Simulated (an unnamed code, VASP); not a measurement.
## YSb in two plane-wave programs

Wanted: the spread between two codes on one cell, functional and k mesh. The cell comes out of the VASP series on this material, whose earlier steps may have relaxed, scaled or displaced it; both programs get it as it stands.

Calculated with the unnamed code; plane waves, with VASP 6.6.1 beside it; relaxation of cell and atoms at PBEsol with D3(BJ).

### 1. Starting point

It takes space group Fm-3m (No. 225, cubic). Conventional cell: a = 6.035 Å, b = 6.035 Å, c = 6.035 Å, α = 90.00°, β = 90.00°, γ = 90.00°. Nearest to Sb lie 6 Y at 3.02 Å. Nearest to Y lie 6 Sb at 3.02 Å. Farther neighbours are not listed.

Coordinates:

```cif
data_structure
_symmetry_space_group_name_H-M 'Fm-3m'
_symmetry_Int_Tables_number 225
_cell_length_a 6.0355
_cell_length_b 6.0355
_cell_length_c 6.0355
_cell_angle_alpha 90.000
_cell_angle_beta 90.000
_cell_angle_gamma 90.000
_cell_volume 219.85
loop_
_atom_site_label
_atom_site_type_symbol
_atom_site_symmetry_multiplicity
_atom_site_Wyckoff_symbol
_atom_site_fract_x
_atom_site_fract_y
_atom_site_fract_z
_atom_site_occupancy
Sb1 Sb 4 a 0.00000 0.00000 0.00000 1
Y1 Y 4 b 0.50000 0.00000 0.00000 1
```

### 2. VASP: relaxation of cell and atoms, PBEsol with D3(BJ)

The relaxed volume is the usual yardstick between codes: its relative difference is about their pressure difference at one cell divided by the bulk modulus.

Lines of VASP's logs that name or quote its potential files are left out.

Input file INCAR:

```
SYSTEM = YSb
PREC = Accurate
ENCUT = 450
EDIFF = 1E-06
NELM = 100
ISMEAR = 0
SIGMA = 0.03
LREAL = .FALSE.
ALGO = Normal
GGA = PS
IVDW = 12
LORBIT = 11
LWAVE = .FALSE.
LCHARG = .FALSE.
KPAR = 2
IBRION = 2
NSW = 50
ISIF = 3
EDIFFG = -0.01
```

Input file POSCAR:

```
YSb
1.0
    0.0000000000      3.0177318460      3.0177318460
    3.0177318460      0.0000000000      3.0177318460
    3.0177318460      3.0177318460      0.0000000000
Sb Y
1 1
Direct
    0.0000000000      0.0000000000      0.0000000000
    0.5000000000      0.5000000000      0.5000000000
```

Input file KPOINTS:

```
Automatic mesh
0
Gamma
6 6 6
0 0 0
```

PAW data sets: Sb and Y_sv (PBE family, release 64).

On the command line:

```console
$ mpirun -np 2 vasp_std
```

Numbers of over 12 decimals in the logs are rounded to 6 here.

The program printed:

```text
[banner, memory and clock lines left out]
running    2 mpi-ranks, on    1 nodes
 distrk:  each k-point on    1 cores,    2 groups
 distr:  one band on    1 cores,    1 groups

 POSCAR found type information on POSCAR SbY
 POSCAR found :  2 types and       2 ions
|                                                                             |
|               ----> ADVICE to this user running VASP <----                  |
|                                                                             |
|     You enforced a specific xc type in the INCAR file but a different       |
|     [... a line on the potential file left out ...]
|     I HOPE YOU KNOW WHAT YOU ARE DOING!                                     |
|                                                                             |

 LDA part: xc-table for (Slater+PW92), standard interpolation
 POSCAR, INCAR and KPOINTS ok, starting setup
 FFT: planning ... GRIDC
 FFT: planning ... GRID_SOFT
 FFT: planning ... GRID
 WAVECAR not read
 entering main loop
       N       E                     dE             d eps       ncg     rms          rms(c)
DAV:   1     0.516423023099E+02    0.51642E+02   -0.68182E+03   384   0.105E+03
DAV:   2    -0.984596337472E+01   -0.61488E+02   -0.58160E+02   472   0.223E+02
DAV:   3    -0.143431362598E+02   -0.44972E+01   -0.44201E+01   708   0.437E+01
DAV:   4    -0.144743933716E+02   -0.13126E+00   -0.13113E+00   500   0.701E+00
DAV:   5    -0.144781442493E+02   -0.37509E-02   -0.37506E-02   560   0.108E+00    0.283E+01
DAV:   6    -0.138179645613E+02    0.66018E+00   -0.12800E+00   440   0.658E+00    0.197E+01
DAV:   7    -0.137845040596E+02    0.33461E-01   -0.96414E-01   480   0.570E+00    0.323E+00
DAV:   8    -0.137521721928E+02    0.32332E-01   -0.31667E-01   436   0.359E+00    0.476E-01
DAV:   9    -0.137499482751E+02    0.22239E-02   -0.13154E-02   460   0.832E-01    0.230E-01
DAV:  10    -0.137498939342E+02    0.54341E-04   -0.10359E-03   504   0.235E-01    0.215E-01
DAV:  11    -0.137498693766E+02    0.24558E-04   -0.16708E-04   476   0.119E-01    0.242E-02
DAV:  12    -0.137498695309E+02   -0.15428E-06   -0.85765E-06   496   0.270E-02
   1 F= -.14702861E+02 E0= -.14702391E+02  d E =-.147029E+02
 curvature:   0.00 expect dE= 0.000E+00 dE for cont linesearch  0.000E+00
 trial: gam= 0.00000 g(F)=  0.181E-60 g(S)=  0.953E-08 ort = 0.000E+00 (trialstep = 0.100E+01)
 search vector abs. value=  0.963E-08
 reached required accuracy - stopping structural energy minimisation
```

Parts of OUTCAR (step 2):

```text
ion  position               nearest neighbor table
   1  0.000  0.000  0.000-   2 3.02   2 3.02   2 3.02   2 3.02   2 3.02   2 3.02
   2  0.500  0.500  0.500-   1 3.02   1 3.02   1 3.02   1 3.02   1 3.02   1 3.02

  LATTYP: Found a face centered cubic cell.
 ALAT       =     6.0354636920

 Subroutine GETGRP returns: Found 48 space group operations
 (whereof 48 operations were pure point group operations)

The static configuration has the point symmetry O_h .

 Found     16 irreducible k-points:

   k-points           NKPTS =     16   k-points in BZ     NKDIM =     16   number of bands    NBANDS=     12

   dimension x,y,z NGX =    30 NGY =   30 NGZ =   30
   dimension x,y,z NGXF=    60 NGYF=   60 NGZF=   60

   ENCUT  =  450.0 eV  33.07 Ry    5.75 a.u.   7.38  7.38  7.38*2*pi/ulx,y,z

   NELECT =      16.0000    total number of electrons

 k-points in reciprocal lattice and weights: Automatic mesh
   0.00000000  0.00000000  0.00000000       0.005
   0.16666667  0.00000000  0.00000000       0.037
   0.33333333  0.00000000  0.00000000       0.037
   0.50000000  0.00000000  0.00000000       0.019
   0.16666667  0.16666667  0.00000000       0.028
   0.33333333  0.16666667  0.00000000       0.111
   0.50000000  0.16666667  0.00000000       0.111
  -0.33333333  0.16666667  0.00000000       0.111
  -0.16666667  0.16666667  0.00000000       0.056
[...]
-0.33333333  0.33333333  0.16666667       0.111
  -0.33333333  0.50000000  0.16666667       0.056

 average (electrostatic) potential at core
       1 -85.7658       2 -34.7969

 E-fermi :   5.3764

 k-point     1 :       0.0000    0.0000    0.0000
  band No.  band energies     occupation
      1     -36.9005      2.00000
      2     -16.9121      2.00000
      3     -16.9121      2.00000
      4     -16.9121      2.00000
      5      -4.5487      2.00000
      6       6.4924      0.00000
      7       6.4924      0.00000
      8       6.4924      0.00000
      9       6.6631      0.00000
     10       6.6631      0.00000
    ...

 k-point     2 :       0.1667    0.0000    0.0000
  band No.  band energies     occupation
    ...
      4     -16.9133      2.00000
      5      -4.2234      2.00000
      6       4.3625      2.00000
      7       5.1161      2.00000
      8       5.1161      2.00000
      9       7.0990      0.00000
     10       7.0990      0.00000
     11       7.3381      0.00000
     12       9.1563      0.00000

 k-point     3 :       0.3333    0.0000    0.0000
  band No.  band energies     occupation
    ...
      4     -16.9158      2.00000
      5      -3.4119      2.00000
      6       2.1735      2.00000
      7       4.0596      2.00000
      8       4.0596      2.00000
      9       7.8247      0.00000
     10       7.9784      0.00000
     11       7.9784      0.00000
     12      10.9932      0.00000

 Edisp (eV)   -0.95299

  Total       0.00036     0.00036     0.00036     0.00000     0.00000    -0.00000
  in kB       0.01058     0.01058     0.01058     0.00000     0.00000    -0.00000
  external pressure =        0.01 kB  Pullay stress =        0.00 kB

  energy-cutoff  :      450.00
  volume of cell :       54.96
      direct lattice vectors                 reciprocal lattice vectors
     0.000000000  3.017731846  3.017731846    -0.165687352  0.165687352  0.165687352
     3.017731846  0.000000000  3.017731846     0.165687352 -0.165687352  0.165687352
     3.017731846  3.017731846  0.000000000     0.165687352  0.165687352 -0.165687352

 POSITION                                       TOTAL-FORCE (eV/Angst)
 -----------------------------------------------------------------------------------
      0.00000      0.00000      0.00000         0.000000     -0.000000      0.000000
      3.01773      3.01773      3.01773        -0.000000      0.000000     -0.000000
 -----------------------------------------------------------------------------------
    total drift:                                0.000000     -0.000000      0.000000

  FREE ENERGIE OF THE ION-ELECTRON SYSTEM (eV)
  ---------------------------------------------------
  free  energy   TOTEN  =       -14.7028608985 eV

  energy  without entropy=      -14.7019205679  energy(sigma->0) =      -14.70239073

 reached required accuracy - stopping structural energy minimisation

 total charge
# of ion       s       p       d       f       tot
--------------------------------------------------
    1        1.121   1.476   0.017   0.000   2.613
    2        2.174   6.345   1.034   0.031   9.585
--------------------------------------------------
tot          3.295   7.821   1.051   0.031  12.197

[... 3 further parts left out ...]
```

The run keeps the 48 symmetry operations of its start, so it cannot find a distortion of lower symmetry.

### 3. The unnamed code: relaxation of cell and atoms, PBEsol with D3(BJ)

The unnamed code runs on its default PAW (the set named soft_2) files.

The same cell, functional, mesh and smearing now go to the unnamed code, which takes its cutoff from its data sets.

Input file input.yaml:

```yaml
crystal:
  lattice:
    - [0.0, 3.017731846, 3.017731846]
    - [3.017731846, 0.0, 3.017731846]
    - [3.017731846, 3.017731846, 0.0]
  atoms:
    - { symbol: Sb, position: [0.0, 0.0, 0.0] }
    - { symbol: "Y", position: [0.5, 0.5, 0.5] }
hamiltonian:
  xc: pbesol
  pseudopotentials: { kind: paw }
  dispersion: d3bj
kpoints:
  mp_grid: { grid: [6, 6, 6] }
scf:
  occupations: { method: gaussian, width: 0.03 }
relax:
  f_tol: 0.01
  max_steps: 60
  cell: { stress_tol: 0.05 }
output:
  forces: true
  stress: true
```

On the command line:

```console
$ dft run input.yaml --threads 4 --pin off --max-ram 9216MiB --backend cpu --events-out ev --progress --plain --runs-dir out
```

The program printed:

```text
Engine: dft, x86_64-unknown-linux-gnu
Pseudopotentials: kind: paw
Pseudopotential: Sb, paw, valence charge 15, recommended cutoff 420 eV (normal), Sb.paw
Pseudopotential: Y, paw, valence charge 11, recommended cutoff 420 eV (normal), Y.paw
Functional definition: PBEsol
  exchange = pbesol_x
  correlation = pbesol_c
Crystal: 2 atoms, lattice volume = 54.963 Å³
Basis set: ecut = 420 eV, 1067 PW (Γ), exchange–correlation on 60×60×60 points (8 copies of the dense FFT grid, shifted against one another)
Bands: 17, of which v1, the nominal top of the filled ones, is band 13 counted from 1 (12 counted from 0)
Symmetry: 48 space group operations
Space group: Fm-3m (ITA 225), of the structure as read, at distance tolerance 3.8e-5 Å
k-points: 16 of 216
Non-local potential: Sb, projectors of the file, l = 0: 2, l = 1: 2, l = 2: 2, l = 3: 2
Non-local potential: Y, projectors of the file, l = 0: 3, l = 1: 2, l = 2: 2, l = 3: 1
PAW form: soft (Blöchl's): semilocal exchange-correlation on the pseudo side does not see the compensation charge
PAW frozen core: Sb, regenerated for the run's functional, and the local potential with it (the file was generated under x = pbe(κ = 0.804, μ = 0.219515), c = pbe(β = 0.066725))
PAW frozen core: Y, regenerated for the run's functional, and the local potential with it (the file was generated under x = pbe(κ = 0.804, μ = 0.219515), c = pbe(β = 0.066725))
PAW one-centre angular grid: Sb, 590 points (default); XC on 64 Gauss nodes
PAW one-centre angular grid: Y, 590 points (default); XC on 64 Gauss nodes
Initial density: superposition of atomic densities (neutral atoms: chi_scale 0, normalization atom), corrected by the library's trained network
Initial wavefunctions: pseudopotential atomic-orbital guess
Functional: x = pbesol(κ = 0.804, μ = 0.123457), c = pbesol(β = 0.046)
SCF iter   1: F=—  HF=-10206.506507 eV  |F-HF|=—  |Δ(HF+E_count)|=         —  Δρ=2.33e-3  dr2=2.15e-3  ethr=1.77e-3  ⟨swp⟩=6.0  Hψ=1396  notcnv=0
preconditioner: auto → Kerker (q_TF=auto, 2.408 Å⁻¹)  [metal: Δε(μ)=0.000 eV  Ē_g=6.726 eV  σ=0.030 eV  W_gap=0.00  n_scr=14 (ndim 8)  ℏωp=14.2 eV  f_vac=0.000  D(μ)=2.09/eV (n_scr^D=14)]
SCF iter   2: F=—  HF=-10206.504823 eV  |F-HF|=—  |Δ(HF+E_count)|=   1.68e-3  Δρ=1.41e-3  dr2=8.78e-4  ethr=8.29e-6  ⟨swp⟩=2.3  Hψ=552  notcnv=0
preconditioner: auto → none  [insulator: Δε(μ)=0.729 eV  Ē_g=6.719 eV  σ=0.030 eV  W_gap=0.50  n_scr=14 (ndim 8)  ℏωp=14.2 eV  f_vac=0.000  D(μ)=2.09/eV (n_scr^D=14)  ε∞_Penn≈5.4]
SCF iter   3: F=—  HF=-10206.504727 eV  |F-HF|=—  |Δ(HF+E_count)|=   9.59e-5  Δρ=6.61e-4  dr2=3.06e-4  ethr=3.38e-6  ⟨swp⟩=2.0  Hψ=462  notcnv=0
SCF iter   4: F=—  HF=-10206.504583 eV  |F-HF|=—  |Δ(HF+E_count)|=   1.44e-4  Δρ=1.88e-4  dr2=1.11e-5  ethr=1.18e-6  ⟨swp⟩=2.0  Hψ=462  notcnv=0
SCF iter   5: F=—  HF=-10206.504584 eV  |F-HF|=—  |Δ(HF+E_count)|=   1.53e-6  Δρ=1.66e-4  dr2=8.97e-6  ethr=4.26e-8  ⟨swp⟩=2.0  Hψ=462  notcnv=0
SCF iter   6: F=—  HF=-10206.504580 eV  |F-HF|=—  |Δ(HF+E_count)|=   4.37e-6  Δρ=7.05e-5  dr2=1.83e-6  ethr=3.45e-8  ⟨swp⟩=2.0  Hψ=367  notcnv=0
SCF iter   7: F=—  HF=-10206.504579 eV  |F-HF|=—  |Δ(HF+E_count)|=   9.79e-7  Δρ=1.73e-5  dr2=1.03e-7  ethr=7.06e-9  ⟨swp⟩=2.0  Hψ=459  notcnv=0
SCF iter   8: F=-10206.504579 eV  HF=-10206.504579 eV  |F-HF|=1.65e-9  |Δ(HF+E_count)|=   5.77e-8  Δρ=2.00e-6  dr2=1.42e-9  ethr=3.85e-10  ⟨swp⟩=4.3  Hψ=818  notcnv=0
SCF 1 converged in 8 iterations: F = -10206.504579 eV  dr2 = 1.42e-9
  greatest PAW one-centre occupation: 0.996 electrons in one spin orbital (limit 2), on the Sb atom at site 0 (counted from 0), in its partial waves of l = 2
relax step   1: F+E_penalty+E_count = -10206.50457877 eV  Δ(F+E_penalty+E_count) = +0.000e0 eV  max|allowed force component| = 1.351e-29 eV/Å  Δτ_max = 0.0000 Å  P = -0.069 GPa  Ω = 54.963 Å³  (8 SCF iters, dr2 threshold 1.00e-7 eV, accepted)
[...]
relax step   2: F+E_penalty+E_count = -10206.50459136 eV  Δ(F+E_penalty+E_count) = -1.260e-5 eV  max|allowed force component| = 8.834e-30 eV/Å  Δτ_max = 0.0000 Å  P = +0.069 GPa  Ω = 54.858 Å³  energy of the carried Pulay correction = +1.263e-5 eV  (4 SCF iters, dr2 threshold 1.18e-8 eV, rejected (line search))
[...]
relax step   3: F+E_penalty+E_count = -10206.50459642 eV  Δ(F+E_penalty+E_count) = -1.765e-5 eV  max|allowed force component| = 4.049e-29 eV/Å  Δτ_max = 0.0000 Å  P = -0.000 GPa  Ω = 54.910 Å³  energy of the carried Pulay correction = +6.303e-6 eV  (5 SCF iters, accepted)
[...]
relax step   4: F+E_penalty+E_count = -10206.50459111 eV  Δ(F+E_penalty+E_count) = +5.310e-6 eV  max|allowed force component| = 9.466e-30 eV/Å  Δτ_max = 0.0000 Å  P = -0.000 GPa  Ω = 54.910 Å³  stress off target by 8.17e-5 GPa  SCF on the basis re-selected at this cell (its energy is not comparable with the rows above)  (4 SCF iters)
basis re-selected at this cell: Δ(F+E_penalty+E_count) = +5.310e-6 eV, ΔP = +0.000 GPa vs the last step (what re-selecting the basis moved, of the pressure what is left beyond the Pulay correction that the steps carried, after the strain that the cell walked since its last selection, with what the two solves' SCF thresholds leave and, on support functions, any second-order correction that the steps lacked; it is no m [...]
SCF converged after 4 iterations
Free energy (F): -10206.504591 eV
Harris-Foulkes:  -10206.504591 eV  (|F-HF|=3.64e-12)
Internal energy: -10206.503650 eV  (E = F + TS)
E sigma→0 (E₀):  -10206.504121 eV
Entropy (-TS):   -0.000941 eV (-0.470 meV/atom)
Fermi energy:    10.665051 eV
--- Per-component energies (eV) ---
  E_band       = -247.198325
  E_kinetic    = 516.517965
  E_local      = -2131.104169  (includes V_loc(G=0)·N_el)
  E_nonlocal   = 416.772843
  E_hartree    = 900.189180
  E_xc         = -311.376061
  E_vxc        = -297.770903  (∫ρ·V_xc dr)
  E_paw        = -7274.896526  (= ΣΔE_a)
  E_vpaw       = -551.992402  (= ΣTr[D̂ρ^β])
  E_aug_tail   = 0.000000  (compensation charges beyond the density's cutoff)
  E_ewald      = -2322.133270
  E_disp       = -0.954242  (pairwise vdW)
  E_core_change = 0.480630  (= ΣΔE_core)
  E_smearing   = -0.000941  (= −TS)
  E_closure    = 0.000000  (closes the sum)
  Σ components = -10206.504591   (vs F -10206.504591, Δ=0.00e0)
--- Forces (eV/Å), atoms counted from 1 ---
  atom   1  Sb    -0.00000000     0.00000000     0.00000000
  atom   2  Y      0.00000000     0.00000000     0.00000000
  max |Σ_I F_I| component: 1.72e-29 eV/Å
--- Stress (GPa, compression-positive) ---
       -0.000082      -0.000000      -0.000000
       -0.000000      -0.000082      -0.000000
       -0.000000      -0.000000      -0.000082
  P = ⅓ Tr σ = -0.0001 GPa (-0.001 kbar)
--- Relaxed structure (3 steps of the walk, 2 accepted, 1 SCFs on fresh bases) ---
  F+E_penalty+E_count = -10206.50459111 eV   max|allowed force component| = 9.466e-30 eV/Å   (the final SCF, on the basis selected at the relaxed cell)
  cell:  # Å, volume = 54.9105 Å³
    - [0, 3.016767, 3.016767]
    - [3.016767, 0, 3.016767]
    - [3.016767, 3.016767, 0]
  atoms:
    - { symbol: Sb, position: [0, 0, 0] }
    - { symbol: Y, position: [0.500000, 0.500000, 0.500000] }
```

It took 0.93 s on 4 threads of Intel Xeon 6975P-C (Granite Rapids), shared host; peak memory 0.4 GiB; 2.4 s of CPU time.

### 4. Side by side

Known differences besides the PAW data sets themselves: both relaxations stop at a tolerance, which leaves soft axes loose, and VASP keeps its plane-wave basis; the data sets hold 26 valence electrons in the unnamed code (default PAW (the set named soft_2) files) and 16 in VASP; the cutoff is 420 eV in the unnamed code and 450 eV in VASP; the unnamed code makes its cores anew for this functional, VASP keeps those of its PBE data sets; VASP leaves aspherical gradient terms in its spheres out (LASPH is not set), the unnamed code keeps them; the unnamed code adds a Pulay correction to the stress that steers its cell, VASP none. Total energies have different zeros and are not compared.

The two programs side by side:

```csv
quantity,unnamed code,VASP,difference
volume (Å³),54.91,54.96,-0.10 %
"edge a after relaxation, in the typed setting (Å)",4.266,4.268,-0.03 %
```

The walks stopped with 0.00 GPa left in the unnamed code and 0.00 GPa in VASP; each walk ends within a tolerance, so the volume difference is uncertain by about these residues over the bulk modulus, most in soft cells.

### 5. Outcome

- difference in volume (relaxation of cell and atoms, PBEsol with D3(BJ)): -0.096 %

**Reading.** The difference in volume is -0.096 % (relaxation of cell and atoms, PBEsol with D3(BJ)), within the 1.2 % picked in this series as the mark of a large difference, as far as the stopping tolerances let one tell. How closely two codes agree says nothing of how well the functional describes the real material.

[Lines on the potential files, build, host, timing and source positions are cut from VASP's logs without a mark.]

[Logs are printed without paths, hosts, clocks, repeated set-up lines and the standing remarks that a program may print on its own settings, such as how far it seeks lower states.]

[Hosts, paths, dates, database ids (printed as entryN), source tags and the programs' standing remarks are cut or masked in the printed files.]
